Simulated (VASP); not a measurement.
# Cs2HfBr6 (Fm-3m) in VASP: single point with r2SCAN

Aim: the single point of Cs2HfBr6 with r2SCAN.

All numbers are computed with VASP 6.6.1; they aren't measurements. Logs are shortened: lines on timing, memory, paths and dates and some standing lists are left out, and cuts for length are marked.

## Step 1: The structure

The structure is cubic, space group Fm-3m (No. 225). Conventional cell: a = 10.970 Å, b = 10.970 Å, c = 10.970 Å, α = 90.00°, β = 90.00°, γ = 90.00°. Around Cs (site symmetry -43m) lie 12 Br at 3.88 Å. Around Hf (site symmetry m-3m) lie 6 Br at 2.62 Å. Br (site symmetry 4mm) is surrounded by 1 Hf at 2.62 Å.

The cell comes from a database or a generator and needn't be the stable form of this composition.

## Step 2: Single point, r2SCAN

Input file POSCAR:

```
Cs2HfBr6
1.0
    0.0000000000      5.4848838981      5.4848838981
    5.4848838981      0.0000000000      5.4848838981
    5.4848838981      5.4848838981      0.0000000000
Cs Hf Br
2 1 6
Direct
    0.2500000000      0.2500000000      0.2500000000
    0.7500000000      0.7500000000      0.7500000000
    0.0000000000      0.0000000000      0.0000000000
    0.7613062706      0.2386937294      0.7613062706
    0.2386937294      0.2386937294      0.7613062706
    0.7613062706      0.7613062706      0.2386937294
    0.2386937294      0.7613062706      0.2386937294
    0.2386937294      0.7613062706      0.7613062706
    0.7613062706      0.2386937294      0.2386937294
```

Input file INCAR.step1:

```
SYSTEM = Cs2HfBr6
  PREC = Accurate
  ENCUT = 520
  ISMEAR = 0
  SIGMA = 0.02
  LREAL = .FALSE.
  LASPH = .TRUE.
  NELM = 100
  NBANDS = 45
  GGA = PE
  ALGO = Normal
  EDIFF = 1E-4
  LWAVE = .TRUE.
  LCHARG = .FALSE.
```

Input file INCAR.step2:

```
SYSTEM = Cs2HfBr6
  PREC = Accurate
  ENCUT = 520
  EDIFF = 1E-6
  ISMEAR = 0
  SIGMA = 0.02
  LREAL = .FALSE.
  LASPH = .TRUE.
  NELM = 100
  ALGO = Normal
  ISIF = 2
  LWAVE = .FALSE.
  LCHARG = .TRUE.
  METAGGA = R2SCAN
  LMIXTAU = .TRUE.
  LELF = .TRUE.
  LVHAR = .TRUE.
  NBANDS = 45
  ISTART = 1
```

Input file KPOINTS:

```
regular mesh
0
G
  4 4 4
  0 0 0
```

Potentials or basis: VASP PAW PBE potentials, release 64 (Cs_sv, Hf_pv, Br).

The run is started by

```bash
> cat potpaw_PBE.64/Cs_sv/POTCAR potpaw_PBE.64/Hf_pv/POTCAR potpaw_PBE.64/Br/POTCAR > POTCAR
> cp INCAR.step1 INCAR
> mpirun -np 1 vasp_std > vasp.out
> cp INCAR.step2 INCAR
> mpirun -np 1 vasp_std > vasp.out
```

OUTCAR:

```text
SYSTEM = Cs2HfBr6
   PREC = Accurate
   ENCUT = 520
   EDIFF = 1E-6
   ISMEAR = 0
   LREAL = .FALSE.
   LASPH = .TRUE.
   NELM = 100
   ISIF = 2
   METAGGA = R2SCAN
   ISTART = 1

 ion  position               nearest neighbor table
   1  0.250  0.250  0.250-
   2  0.750  0.750  0.750-
   3  0.000  0.000  0.000-   4 2.62   5 2.62   6 2.62   7 2.62   8 2.62   9 2.62
   4  0.761  0.239  0.761-   3 2.62
   5  0.239  0.239  0.761-   3 2.62
   6  0.761  0.761  0.239-   3 2.62
   7  0.239  0.761  0.239-   3 2.62
   8  0.239  0.761  0.761-   3 2.62
   9  0.761  0.239  0.239-   3 2.62

  LATTYP: Found a face centered cubic cell.
 ALAT       =    10.9697677962

  Lattice vectors:

 A1 = (   0.0000000000,   5.4848838981,   5.4848838981)
 A2 = (   5.4848838981,   0.0000000000,   5.4848838981)
 A3 = (   5.4848838981,   5.4848838981,   0.0000000000)

Analysis of symmetry for initial positions (statically):
=====================================================================
 Subroutine PRICEL returns:
 Original cell was already a primitive cell.

 Routine SETGRP: Setting up the symmetry group for a
 face centered cubic supercell.

 Subroutine GETGRP returns: Found 48 space group operations
 (whereof 48 operations were pure point group operations)
 out of a pool of 48 trial point group operations.

The static configuration has the point symmetry O_h .

Analysis of symmetry for dynamics (positions and initial velocities):
=====================================================================
 Subroutine PRICEL returns:
 Original cell was already a primitive cell.

 Routine SETGRP: Setting up the symmetry group for a
 face centered cubic supercell.

 Subroutine GETGRP returns: Found 48 space group operations
 (whereof 48 operations were pure point group operations)
 out of a pool of 48 trial point group operations.

The dynamic configuration has the point symmetry O_h .

 Subroutine INISYM returns: Found 48 space group operations
 (whereof 48 operations are pure point group operations),
 and found     1 'primitive' translations

----------------------------------------------------------------------------------------

                                     Primitive cell

  volume of cell :     330.0140

  direct lattice vectors                    reciprocal lattice vectors
     0.000000000  5.484883898  5.484883898    -0.091159632  0.091159632  0.091159632
     5.484883898  0.000000000  5.484883898     0.091159632 -0.091159632  0.091159632
     5.484883898  5.484883898  0.000000000     0.091159632  0.091159632 -0.091159632

  length of vectors
     7.756797197  7.756797197  7.756797197     0.157893115  0.157893115  0.157893115

  position of ions in fractional coordinates (direct lattice)
     0.250000000  0.250000000  0.250000000
     0.750000000  0.750000000  0.750000000
     0.000000000  0.000000000  0.000000000
     0.761306271  0.238693729  0.761306271
     0.238693729  0.238693729  0.761306271
     0.761306271  0.761306271  0.238693729
     0.238693729  0.761306271  0.238693729
     0.238693729  0.761306271  0.761306271
     0.761306271  0.238693729  0.238693729

  ion indices of the primitive-cell ions
   primitive index   ion index
                 1           1
                 2           2
                 3           3
                 4           4
                 5           5
                 6           6
                 7           7
                 8           8
                 9           9

----------------------------------------------------------------------------------------

 KPOINTS: regular mesh

Automatic generation of k-mesh.
 Grid dimensions read from file:
 generate k-points for:    4    4    4

 Generating k-lattice:

  Cartesian coordinates                     Fractional coordinates (reciprocal lattice)
    -0.022789908  0.022789908  0.022789908     0.250000000  0.000000000  0.000000000
     0.022789908 -0.022789908  0.022789908     0.000000000  0.250000000  0.000000000
     0.022789908  0.022789908 -0.022789908     0.000000000  0.000000000  0.250000000

  Length of vectors
     0.039473279  0.039473279  0.039473279

  Shift w.r.t. Gamma in fractional coordinates (k-lattice)
     0.000000000  0.000000000  0.000000000

 Subroutine IBZKPT returns following result:
 ===========================================

 Found      8 irreducible k-points:

 Following reciprocal coordinates:
            Coordinates               Weight
  0.000000  0.000000  0.000000      1.000000
  0.250000  0.000000  0.000000      8.000000
  0.500000  0.000000  0.000000      4.000000
  0.250000  0.250000  0.000000      6.000000
  0.500000  0.250000  0.000000     24.000000
 -0.250000  0.250000  0.000000     12.000000
  0.500000  0.500000  0.000000      3.000000
 -0.250000  0.500000  0.250000      6.000000
   k-points           NKPTS =      8   k-points in BZ     NKDIM =      8   number of bands    NBANDS=     45
   number of dos      NEDOS =    301   number of ions     NIONS =      9
   total plane-waves  NPLWV = 216000
   dimension x,y,z NGX =    60 NGY =   60 NGZ =   60
   dimension x,y,z NGXF=   120 NGYF=  120 NGZF=  120
   ions per type =               2   1   6
   NGX,Y,Z   is equivalent  to a cutoff of  12.86, 12.86, 12.86 a.u.
   NGXF,Y,Z  is equivalent  to a cutoff of  25.72, 25.72, 25.72 a.u.
 SYSTEM =  Cs2HfBr6
   PREC   = accura    normal or accurate (medium, high low for compatibility)
   ISTART =      1    job   : 0-new  1-cont  2-samecut
   ICHARG =      0    charge: 1-file 2-atom 10-const
   ISPIN  =      1    spin polarized calculation?
   LNONCOLLINEAR =      F non collinear calculations
   LSORBIT =      F    spin-orbit coupling
   LASPH  =      T    aspherical Exc in radial PAW
   ENCUT  =  520.0 eV  38.22 Ry    6.18 a.u.  14.42 14.42 14.42*2*pi/ulx,y,z
   NELM   =    100;   NELMIN=  2; NELMDL=  0     # of ELM steps
   EDIFF  = 0.1E-05   stopping-criterion for ELM
   LREAL  =      F    real-space projection
   EDIFFG = 0.1E-04   stopping-criterion for IOM
   NSW    =      0    number of steps for IOM
   IBRION =     -1    ionic relax: 0-MD 1-quasi-New 2-CG
   NFREE  =      0    steps in history (QN), initial steepest desc. (CG)
   ISIF   =      2    stress and relaxation
   ISYM   =      2    0-nonsym 1-usesym 2-fastsym
   POTIM  = 0.5000    time-step for ionic-motion
   TEBEG  =    0.0;   TEEND  =   0.0 temperature during run
   PSTRESS=    0.0 pullay stress
   NELECT =      70.0000    total number of electrons
   NUPDOWN=      -1.0000    fix difference up-down
   EMIN   =  10.00;   EMAX   =-10.00  energy-range for DOS
   EFERMI =   0.00;   METHOD = LEGACY
   ISMEAR =     0;   SIGMA  =   0.02  broadening in eV -4-tet -1-fermi 0-gaus
   EFERMI_NEDOS =   21; number of points for ismear=-14 and -15
   IALGO  =     38    algorithm
   IMIX   =      4    mixing-type and parameters
     AMIX     =   0.40;   BMIX     =  1.00
     AMIX_MAG =   1.60;   BMIX_MAG =  1.00
  volume/ion in A,a.u.               =      36.67       247.45
  Fermi-wavevector in a.u.,A,eV,Ry     =   0.976330  1.844997 12.969355  0.953221
  Thomas-Fermi vector in A             =   2.106940
   LORBIT       =      0    0 simple, 1 ext, 2 COOP (PROOUT), +10 PAW based schemes
   METAGGA = R2SCAN    functional components
   LHFCALC =     F    Hartree Fock is set to
   AEXX    =    0.0000 exact exchange contribution
   IVDW    =     0    specifies the selected vdW correction
   LEPSILON=     F    determine dielectric tensor
   LRPA    =     F    only Hartree local field effects (RPA)
 non-spin polarized calculation
 Gauss-broadening in eV      SIGMA  =   0.02
  energy-cutoff  :      520.00
  volume of cell :      330.01
 maximum number of plane-waves:      8904
 NGX is ok and might be reduce to    60
   NGX = 29   NGY = 29   NGZ = 29

 number of electron      70.0000004 magnetization

 Free energy of the ion-electron system (eV)
  ---------------------------------------------------
  ext. energy  EPLUGINS =         0.00000000
  ---------------------------------------------------
  free energy    TOTEN  =      -192.13179399 eV

  energy without entropy =     -192.13179399  energy(sigma->0) =     -192.13179399

 E-fermi :  -0.7240     XC(G=0):  -8.3489

 val. band max:       -0.8225510907   @ k =   0.0000   0.0000   0.0000
 cond. band min:       2.8416390695   @ k =   0.5000   0.5000   0.0000
 fundamental gap:      3.6641901602
 Fermi energy:        -0.7239711343

 k-point     1 :       0.0000    0.0000    0.0000
  band No.  band energies     occupation
      1     -32.3526      2.00000
      2     -32.3526      2.00000
      3     -32.3526      2.00000
      4     -20.8894      2.00000
      5     -20.8789      2.00000
      6     -14.8024      2.00000
[... 37 lines left out ...]
     44       5.9719      0.00000
     45       6.1200      0.00000

 k-point     2 :       0.2500    0.0000    0.0000
  band No.  band energies     occupation
      1     -32.3526      2.00000
      2     -32.3526      2.00000
      3     -32.3526      2.00000
      4     -20.8875      2.00000
      5     -20.8801      2.00000
      6     -14.7720      2.00000
[... 37 lines left out ...]
     44       6.2562      0.00000
     45       6.4923      0.00000

 k-point     3 :       0.5000    0.0000    0.0000
  band No.  band energies     occupation
      1     -32.3526      2.00000
      2     -32.3526      2.00000
      3     -32.3526      2.00000
      4     -20.8835      2.00000
      5     -20.8835      2.00000
      6     -14.7338      2.00000
[... 37 lines left out ...]
     44       6.6110      0.00000
     45       6.6484      0.00000

 k-point     4 :       0.2500    0.2500    0.0000
  band No.  band energies     occupation
      1     -32.3526      2.00000
      2     -32.3526      2.00000
      3     -32.3526      2.00000
      4     -20.8872      2.00000
      5     -20.8802      2.00000
      6     -14.7632      2.00000
[... 37 lines left out ...]
     44       6.7028      0.00000
     45       6.7908      0.00000

 k-point     5 :       0.5000    0.2500    0.0000
  band No.  band energies     occupation
      1     -32.3526      2.00000
      2     -32.3526      2.00000
      3     -32.3526      2.00000
      4     -20.8846      2.00000
      5     -20.8822      2.00000
      6     -14.7256      2.00000
[... 37 lines left out ...]
     44       6.8101      0.00000
     45       7.0484      0.00000

 k-point     6 :      -0.2500    0.2500    0.0000
  band No.  band energies     occupation
      1     -32.3526      2.00000
      2     -32.3526      2.00000
      3     -32.3526      2.00000
      4     -20.8852      2.00000
      5     -20.8818      2.00000
      6     -14.7368      2.00000
[... 37 lines left out ...]
     44       6.6665      0.00000
     45       6.8936      0.00000

 k-point     7 :       0.5000    0.5000    0.0000
  band No.  band energies     occupation
      1     -32.3526      2.00000
      2     -32.3526      2.00000
      3     -32.3526      2.00000
      4     -20.8850      2.00000
      5     -20.8816      2.00000
      6     -14.7182      2.00000
[... 37 lines left out ...]
     44       6.9719      0.00000
     45       7.1051      0.00000

 k-point     8 :      -0.2500    0.5000    0.2500
  band No.  band energies     occupation
      1     -32.3526      2.00000
      2     -32.3526      2.00000
      3     -32.3526      2.00000
      4     -20.8833      2.00000
      5     -20.8833      2.00000
      6     -14.7128      2.00000
[... 37 lines left out ...]
     44       7.0744      0.00000
     45       7.0744      0.00000

------------------------ aborting loop because EDIFF is reached ----------------------------------------

  FORCE on cell =-STRESS in cart. coord.  units (eV):
  Direction    XX          YY          ZZ          XY          YZ          ZX
  --------------------------------------------------------------------------------------
  -------------------------------------------------------------------------------------
  Total       -0.3626564     -0.3626564     -0.3626564     -0.0000000     -0.0000000      0.0000000
  in kB       -1.7606522     -1.7606522     -1.7606522     -0.0000000     -0.0000000      0.0000000
  external PRESSURE =      -1.7606522 kB  Pullay stress =       0.0000000 kB

 VOLUME and BASIS-vectors are now :
 -----------------------------------------------------------------------------
  energy-cutoff  :      520.00
  volume of cell :      330.01
      direct lattice vectors                 reciprocal lattice vectors
     0.000000000  5.484883898  5.484883898    -0.091159632  0.091159632  0.091159632
     5.484883898  0.000000000  5.484883898     0.091159632 -0.091159632  0.091159632
     5.484883898  5.484883898  0.000000000     0.091159632  0.091159632 -0.091159632

 POSITION                                       TOTAL-FORCE (eV/Angst)
 -----------------------------------------------------------------------------------
      2.74244      2.74244      2.74244        -0.000000     -0.000000      0.000000
      8.22733      8.22733      8.22733         0.000000      0.000000     -0.000000
      0.00000      0.00000      0.00000         0.000000      0.000000      0.000000
      5.48488      8.35135      5.48488         0.000000      0.075814      0.000000
      5.48488      5.48488      2.61841         0.000000      0.000000     -0.075814
      5.48488      5.48488      8.35135         0.000000      0.000000      0.075814
      5.48488      2.61841      5.48488         0.000000     -0.075814      0.000000
      8.35135      5.48488      5.48488         0.075814      0.000000      0.000000
      2.61841      5.48488      5.48488        -0.075814      0.000000      0.000000
 -----------------------------------------------------------------------------------
    total drift:                                0.000000     -0.000000     -0.000000

  FREE ENERGIE OF THE ION-ELECTRON SYSTEM (eV)
  ---------------------------------------------------
  free  energy   TOTEN  =      -192.1317939890 eV

  energy  without entropy=     -192.1317939890  energy(sigma->0) =     -192.13179399
```

Run time: 5.7 min. Hardware: 1 thread of Intel Xeon 6975P-C (Granite Rapids), shared host; peak memory 0.59 GiB.

What came out:

- Free energy: -192.1318 eV
- Pressure: -0.2 GPa
- Largest force: 0.076 eV/Å
- Band gap on the k mesh: 3.66 eV, indirect (least direct gap 3.69 eV)

Forces in eV/Å, atoms in the order of the input:
```
Cs   0.000  0.000  0.000
Cs   0.000  0.000  0.000
Hf   0.000  0.000  0.000
Br   0.000  0.076  0.000
Br   0.000  0.000 -0.076
Br   0.000  0.000  0.076
Br   0.000 -0.076  0.000
Br   0.076  0.000  0.000
Br  -0.076  0.000  0.000
```

Levels at points of the mesh, in eV from the valence-band top:
```tsv
k point	band 31	band 32	band 33	band 34	band 35	band 36	band 37	band 38	band 39	band 40
(0.00, 0.00, 0.00)	-0.24	-0.24	0.00	0.00	0.00	3.70	3.70	3.70	5.63	6.14
(0.50, 0.00, 0.00)	-0.34	-0.34	-0.32	-0.32	-0.25	3.81	3.91	3.91	6.36	6.36
(0.50, 0.50, 0.00)	-0.64	-0.64	-0.47	-0.47	-0.02	3.66	4.15	4.15	5.52	6.71
```

Caveat: the PAW data sets were made with another functional, which shifts forces and pressure a little; spin-orbit coupling is left out, which moves the levels of the heavy elements.
